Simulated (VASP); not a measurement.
# Na3PS4 (P-42_1c) in VASP: single point with PBEsol+D3(BJ)

Aim: the single point of Na3PS4 with PBEsol+D3(BJ).

Program: VASP 6.6.1. These are calculated values, not measurements. Logs are shortened: lines on timing, memory, paths and dates and some standing lists are left out, and cuts for length are marked.

## 1. Starting point

It takes space group P-42_1c (No. 114, tetragonal). The conventional cell has a = 6.738 Å, b = 6.738 Å, c = 6.855 Å, α = 90.00°, β = 90.00°, γ = 90.00°. Na (site symmetry 2) has 6 S at 2.74 to 2.95 Å as nearest neighbours. Na (site symmetry -4) is surrounded by 4 S at 2.81 Å. Around P (site symmetry -4) lie 4 S at 2.06 Å. Around S (site symmetry 1) lie 1 P at 2.06 Å.

## 2. Single point, PBEsol+D3(BJ)

Contents of INCAR:

```
PREC = Accurate
ENCUT = 520
EDIFF = 1E-6
ISMEAR = 0
SIGMA = 0.02
LREAL = Auto
LASPH = T
NELM = 100
ALGO = Normal
ISIF = 2
LWAVE = F
LCHARG = F
GGA = PS
IVDW = 12
NBANDS = 64
```

Contents of KPOINTS:

```
regular mesh
0
Gamma
  4 4 4
```

Contents of POSCAR:

```
Na3PS4
1.0
    6.7379874015      0.0000000000      0.0000000000
    0.0000000000      6.7379874015      0.0000000000
    0.0000000000      0.0000000000      6.8551537995
Na P S
6 2 8
Direct
    0.0000000000      0.5000000000      0.4369965826
    0.5000000000      0.0000000000      0.5630034174
    0.5000000000      0.0000000000      0.0630034174
    0.0000000000      0.5000000000      0.9369965826
    0.0000000000      0.0000000000      0.0000000000
    0.5000000000      0.5000000000      0.5000000000
    0.0000000000      0.0000000000      0.5000000000
    0.5000000000      0.5000000000      0.0000000000
    0.3067983039      0.3409737496      0.1719619588
    0.3409737496      0.6932016961      0.8280380412
    0.6932016961      0.6590262504      0.1719619588
    0.6590262504      0.3067983039      0.8280380412
    0.8067983039      0.1590262504      0.3280380412
    0.8409737496      0.8067983039      0.6719619588
    0.1932016961      0.8409737496      0.3280380412
    0.1590262504      0.1932016961      0.6719619588
```

Potentials or basis: VASP PAW PBE potentials, release 64 (Na_pv, P, S).

The run is started by

```sh
cat potpaw_PBE.64/Na_pv/POTCAR potpaw_PBE.64/P/POTCAR potpaw_PBE.64/S/POTCAR > POTCAR
mpirun -np 1 vasp_std > vasp.out
```

OUTCAR:

```text
PREC = Accurate
   ENCUT = 520
   EDIFF = 1E-6
   ISMEAR = 0
   LREAL = Auto
   LASPH = T
   NELM = 100
   ISIF = 2
   GGA = PS
   IVDW = 12
 IVDW          = 12

 ion  position               nearest neighbor table
   1  0.000  0.500  0.437-  13 2.74  15 2.74
   2  0.500  0.000  0.563-  14 2.74  16 2.74
   3  0.500  0.000  0.063-   9 2.74  11 2.74
   4  0.000  0.500  0.937-  10 2.74  12 2.74
   5  0.000  0.000  0.000-
   6  0.500  0.500  0.500-
   7  0.000  0.000  0.500-  13 2.06  14 2.06  15 2.06  16 2.06
   8  0.500  0.500  0.000-   9 2.06  10 2.06  11 2.06  12 2.06
   9  0.307  0.341  0.172-   8 2.06   3 2.74
  10  0.341  0.693  0.828-   8 2.06   4 2.74
  11  0.693  0.659  0.172-   8 2.06   3 2.74
  12  0.659  0.307  0.828-   8 2.06   4 2.74
  13  0.807  0.159  0.328-   7 2.06   1 2.74
  14  0.841  0.807  0.672-   7 2.06   2 2.74
  15  0.193  0.841  0.328-   7 2.06   1 2.74
  16  0.159  0.193  0.672-   7 2.06   2 2.74

  LATTYP: Found a simple tetragonal cell.
 ALAT       =     6.7379874015
 C/A-ratio  =     1.0173889310

  Lattice vectors:

 A1 = (   6.7379874015,   0.0000000000,   0.0000000000)
 A2 = (   0.0000000000,   6.7379874015,   0.0000000000)
 A3 = (   0.0000000000,   0.0000000000,   6.8551537995)

Analysis of symmetry for initial positions (statically):
=====================================================================
 Subroutine PRICEL returns:
 Original cell was already a primitive cell.

 Routine SETGRP: Setting up the symmetry group for a
 simple tetragonal supercell.

 Subroutine GETGRP returns: Found  8 space group operations
 (whereof  4 operations were pure point group operations)
 out of a pool of 16 trial point group operations.

The static configuration has the point symmetry S_4 .
 The point group associated with its full space group is D_2d.

Analysis of symmetry for dynamics (positions and initial velocities):
=====================================================================
 Subroutine PRICEL returns:
 Original cell was already a primitive cell.

 Routine SETGRP: Setting up the symmetry group for a
 simple tetragonal supercell.

 Subroutine GETGRP returns: Found  8 space group operations
 (whereof  4 operations were pure point group operations)
 out of a pool of 16 trial point group operations.

The dynamic configuration has the point symmetry S_4 .
 The point group associated with its full space group is D_2d.

 Subroutine INISYM returns: Found  8 space group operations
 (whereof  4 operations are pure point group operations),
 and found     1 'primitive' translations

----------------------------------------------------------------------------------------

                                     Primitive cell

  volume of cell :     311.2272

  direct lattice vectors                    reciprocal lattice vectors
     6.737987401  0.000000000  0.000000000     0.148412269  0.000000000  0.000000000
     0.000000000  6.737987401  0.000000000     0.000000000  0.148412269  0.000000000
     0.000000000  0.000000000  6.855153800     0.000000000  0.000000000  0.145875648

  length of vectors
     6.737987401  6.737987401  6.855153800     0.148412269  0.148412269  0.145875648

  position of ions in fractional coordinates (direct lattice)
     0.000000000  0.500000000  0.436996583
     0.500000000  0.000000000  0.563003417
     0.500000000  0.000000000  0.063003417
     0.000000000  0.500000000  0.936996583
     0.000000000  0.000000000  0.000000000
     0.500000000  0.500000000  0.500000000
[... 8 lines left out ...]
     0.193201696  0.840973750  0.328038041
     0.159026250  0.193201696  0.671961959

  ion indices of the primitive-cell ions
   primitive index   ion index
                 1           1
                 2           2
                 3           3
                 4           4
                 5           5
                 6           6
[... 8 lines left out ...]
                15          15
                16          16

----------------------------------------------------------------------------------------

 KPOINTS: regular mesh

Automatic generation of k-mesh.
 Grid dimensions read from file:
 generate k-points for:    4    4    4

 Generating k-lattice:

  Cartesian coordinates                     Fractional coordinates (reciprocal lattice)
     0.037103067  0.000000000  0.000000000     0.250000000  0.000000000  0.000000000
     0.000000000  0.037103067  0.000000000     0.000000000  0.250000000  0.000000000
     0.000000000  0.000000000  0.036468912     0.000000000  0.000000000  0.250000000

  Length of vectors
     0.037103067  0.037103067  0.036468912

  Shift w.r.t. Gamma in fractional coordinates (k-lattice)
     0.000000000  0.000000000  0.000000000

 Subroutine IBZKPT returns following result:
 ===========================================

 Found     18 irreducible k-points:

 Following reciprocal coordinates:
            Coordinates               Weight
  0.000000  0.000000  0.000000      1.000000
  0.250000  0.000000  0.000000      4.000000
  0.500000  0.000000  0.000000      2.000000
  0.250000  0.250000  0.000000      4.000000
  0.500000  0.250000  0.000000      4.000000
  0.500000  0.500000  0.000000      1.000000
[... 10 lines left out ...]
  0.500000  0.250000  0.500000      4.000000
  0.500000  0.500000  0.500000      1.000000
   k-points           NKPTS =     18   k-points in BZ     NKDIM =     18   number of bands    NBANDS=     64
   number of dos      NEDOS =    301   number of ions     NIONS =     16
   total plane-waves  NPLWV = 135000
   dimension x,y,z NGX =    50 NGY =   50 NGZ =   54
   dimension x,y,z NGXF=   100 NGYF=  100 NGZF=  108
   ions per type =               6   2   8
   NGX,Y,Z   is equivalent  to a cutoff of  12.34, 12.34, 13.10 a.u.
   NGXF,Y,Z  is equivalent  to a cutoff of  24.67, 24.67, 26.19 a.u.
 SYSTEM =  unknown system
   PREC   = accura    normal or accurate (medium, high low for compatibility)
   ISTART =      0    job   : 0-new  1-cont  2-samecut
   ICHARG =      2    charge: 1-file 2-atom 10-const
   ISPIN  =      1    spin polarized calculation?
   LNONCOLLINEAR =      F non collinear calculations
   LSORBIT =      F    spin-orbit coupling
   LASPH  =      T    aspherical Exc in radial PAW
   ENCUT  =  520.0 eV  38.22 Ry    6.18 a.u.  12.53 12.53 12.75*2*pi/ulx,y,z
   NELM   =    100;   NELMIN=  2; NELMDL= -5     # of ELM steps
   EDIFF  = 0.1E-05   stopping-criterion for ELM
   LREAL  =      T    real-space projection
   EDIFFG = 0.1E-04   stopping-criterion for IOM
   NSW    =      0    number of steps for IOM
   IBRION =     -1    ionic relax: 0-MD 1-quasi-New 2-CG
   NFREE  =      0    steps in history (QN), initial steepest desc. (CG)
   ISIF   =      2    stress and relaxation
   ISYM   =      2    0-nonsym 1-usesym 2-fastsym
   POTIM  = 0.5000    time-step for ionic-motion
   TEBEG  =    0.0;   TEEND  =   0.0 temperature during run
   PSTRESS=    0.0 pullay stress
   NELECT =     100.0000    total number of electrons
   NUPDOWN=      -1.0000    fix difference up-down
   EMIN   =  10.00;   EMAX   =-10.00  energy-range for DOS
   EFERMI =   0.00;   METHOD = LEGACY
   ISMEAR =     0;   SIGMA  =   0.02  broadening in eV -4-tet -1-fermi 0-gaus
   EFERMI_NEDOS =   21; number of points for ismear=-14 and -15
   IALGO  =     38    algorithm
   IMIX   =      4    mixing-type and parameters
     AMIX     =   0.40;   BMIX     =  1.00
     AMIX_MAG =   1.60;   BMIX_MAG =  1.00
  volume/ion in A,a.u.               =      19.45       131.27
  Fermi-wavevector in a.u.,A,eV,Ry     =   1.121284  2.118920 17.106304  1.257278
  Thomas-Fermi vector in A             =   2.257936
   LORBIT       =      0    0 simple, 1 ext, 2 COOP (PROOUT), +10 PAW based schemes
   GGA     = PS    functional components
   LHFCALC =     F    Hartree Fock is set to
   AEXX    =    0.0000 exact exchange contribution
   IVDW    =    12    specifies the selected vdW correction
   LEPSILON=     F    determine dielectric tensor
   LRPA    =     F    only Hartree local field effects (RPA)
 non-spin polarized calculation
 Gauss-broadening in eV      SIGMA  =   0.02
  energy-cutoff  :      520.00
  volume of cell :      311.23
 maximum number of plane-waves:      8442
   NGX = 25   NGY = 25   NGZ = 25

 number of electron     100.0000000 magnetization

 number of electron      99.9999919 magnetization

 Free energy of the ion-electron system (eV)
  ---------------------------------------------------
  ext. energy  EPLUGINS =         0.00000000
  ---------------------------------------------------
  free energy    TOTEN  =       -69.25244898 eV

  energy without entropy =      -69.25244898  energy(sigma->0) =      -69.25244898

 E-fermi :   3.1758     XC(G=0):  -9.2109

 val. band max:        3.0296755672   @ k =   0.0000   0.0000   0.0000
 cond. band min:       5.0413590039   @ k =   0.0000   0.0000   0.0000
 fundamental gap:      2.0116834368
 Fermi energy:         3.1758368099

 k-point     1 :       0.0000    0.0000    0.0000
  band No.  band energies     occupation
      1     -19.7196      2.00000
      2     -19.7196      2.00000
      3     -19.7185      2.00000
      4     -19.7185      2.00000
      5     -19.6845      2.00000
      6     -19.6833      2.00000
[... 54 lines left out ...]
     61       8.5854      0.00000
     62       8.8672      0.00000

 k-point     2 :       0.2500    0.0000    0.0000
  band No.  band energies     occupation
      1     -19.7194      2.00000
      2     -19.7186      2.00000
      3     -19.7175      2.00000
      4     -19.7167      2.00000
      5     -19.6843      2.00000
      6     -19.6835      2.00000
[... 54 lines left out ...]
     61       8.7247      0.00000
     62       8.9549      0.00000

 k-point     3 :       0.5000    0.0000    0.0000
  band No.  band energies     occupation
      1     -19.7190      2.00000
      2     -19.7190      2.00000
      3     -19.7150      2.00000
      4     -19.7150      2.00000
      5     -19.6839      2.00000
      6     -19.6839      2.00000
[... 964 lines left out ...]
     61       9.2094      0.00000
     62       9.2094      0.00000

 k-point    18 :       0.5000    0.5000    0.5000
  band No.  band energies     occupation
      1     -19.7149      2.00000
      2     -19.7149      2.00000
      3     -19.7149      2.00000
      4     -19.7149      2.00000
      5     -19.6845      2.00000
      6     -19.6845      2.00000
[... 54 lines left out ...]
     61       9.5326      0.00000
     62       9.5326      0.00000
 [bands above 62 left out]

------------------------ aborting loop because EDIFF is reached ----------------------------------------

 Edisp (eV)   -4.14346

 E8    (eV) :    -2.6189

  FORCE on cell =-STRESS in cart. coord.  units (eV):
  Direction    XX          YY          ZZ          XY          YZ          ZX
  --------------------------------------------------------------------------------------
  -------------------------------------------------------------------------------------
  Total      -0.14841    -0.14841    -0.22704     0.00000     0.00000     0.00000
  in kB      -0.76399    -0.76399    -1.16876     0.00000     0.00000     0.00000
  external pressure =       -0.90 kB  Pullay stress =        0.00 kB

 VOLUME and BASIS-vectors are now :
 -----------------------------------------------------------------------------
  energy-cutoff  :      520.00
  volume of cell :      311.23
      direct lattice vectors                 reciprocal lattice vectors
     6.737987401  0.000000000  0.000000000     0.148412269  0.000000000  0.000000000
     0.000000000  6.737987401  0.000000000     0.000000000  0.148412269  0.000000000
     0.000000000  0.000000000  6.855153800     0.000000000  0.000000000  0.145875648

 POSITION                                       TOTAL-FORCE (eV/Angst)
 -----------------------------------------------------------------------------------
      0.00000      3.36899      2.99568        -0.000000      0.000000      0.004139
      3.36899      0.00000      3.85948        -0.000000      0.000000     -0.004139
      3.36899      0.00000      0.43190         0.000000      0.000000     -0.004139
      0.00000      3.36899      6.42326        -0.000000      0.000000      0.004139
      0.00000      0.00000      0.00000         0.000000     -0.000000     -0.000000
      3.36899      3.36899      3.42758        -0.000000     -0.000000     -0.000000
[... 8 lines left out ...]
      1.30179      5.66647      2.24875        -0.025122      0.020508      0.021303
      1.07152      1.30179      4.60640        -0.020508     -0.025122     -0.021303
 -----------------------------------------------------------------------------------
    total drift:                                0.000000      0.000000      0.000000

  FREE ENERGIE OF THE ION-ELECTRON SYSTEM (eV)
  ---------------------------------------------------
  free  energy   TOTEN  =       -73.3959118748 eV

  energy  without entropy=      -73.3959118748  energy(sigma->0) =      -73.39591187
```

Run time: 11 min. Hardware: 1 thread of Intel Xeon Platinum 8375C at 2.90GHz (Ice Lake), shared host; peak memory 0.47 GiB.

What came out:

```yaml
Free_energy: -73.3959 eV
Pressure: -0.1 GPa
Largest_force: 0.039 eV/Å
Band_gap_on_the_k_mesh: 2.01 eV, direct
Dispersion_energy_per_atom: -0.259 eV
```

Forces in eV/Å, atoms in the order of the input:
```
Na   0.000  0.000  0.004
Na   0.000  0.000 -0.004
Na   0.000  0.000 -0.004
Na   0.000  0.000  0.004
Na   0.000  0.000  0.000
Na   0.000  0.000  0.000
P    0.000  0.000  0.000
P    0.000  0.000  0.000
S    0.025  0.021 -0.021
S    0.021 -0.025  0.021
S   -0.025 -0.021 -0.021
S   -0.021  0.025  0.021
S    0.025 -0.021  0.021
S    0.021  0.025 -0.021
S   -0.025  0.021  0.021
S   -0.021 -0.025 -0.021
```

Levels at points of the mesh, in eV from the valence-band top:
```csv
k point,band 46,band 47,band 48,band 49,band 50,band 51,band 52,band 53,band 54,band 55
"(0.00, 0.00, 0.00)",-0.92,-0.92,-0.04,0.00,0.00,2.01,3.20,4.14,4.15,4.15
"(0.50, 0.00, 0.00)",-0.86,-0.83,-0.83,-0.50,-0.50,3.12,3.12,3.84,3.84,4.17
"(0.50, 0.50, 0.00)",-0.89,-0.81,-0.81,-0.55,-0.55,3.09,3.09,3.58,3.58,4.15
"(0.00, 0.00, 0.50)",-0.92,-0.77,-0.77,-0.54,-0.54,3.14,3.14,3.86,3.86,4.25
"(0.50, 0.00, 0.50)",-0.91,-0.85,-0.85,-0.49,-0.49,3.06,3.06,3.52,3.52,4.24
"(0.50, 0.50, 0.50)",-0.97,-0.97,-0.97,-0.92,-0.92,2.97,2.97,3.44,3.44,3.54
```

Caveat: the PAW data sets were made with another functional, which shifts forces and pressure a little.
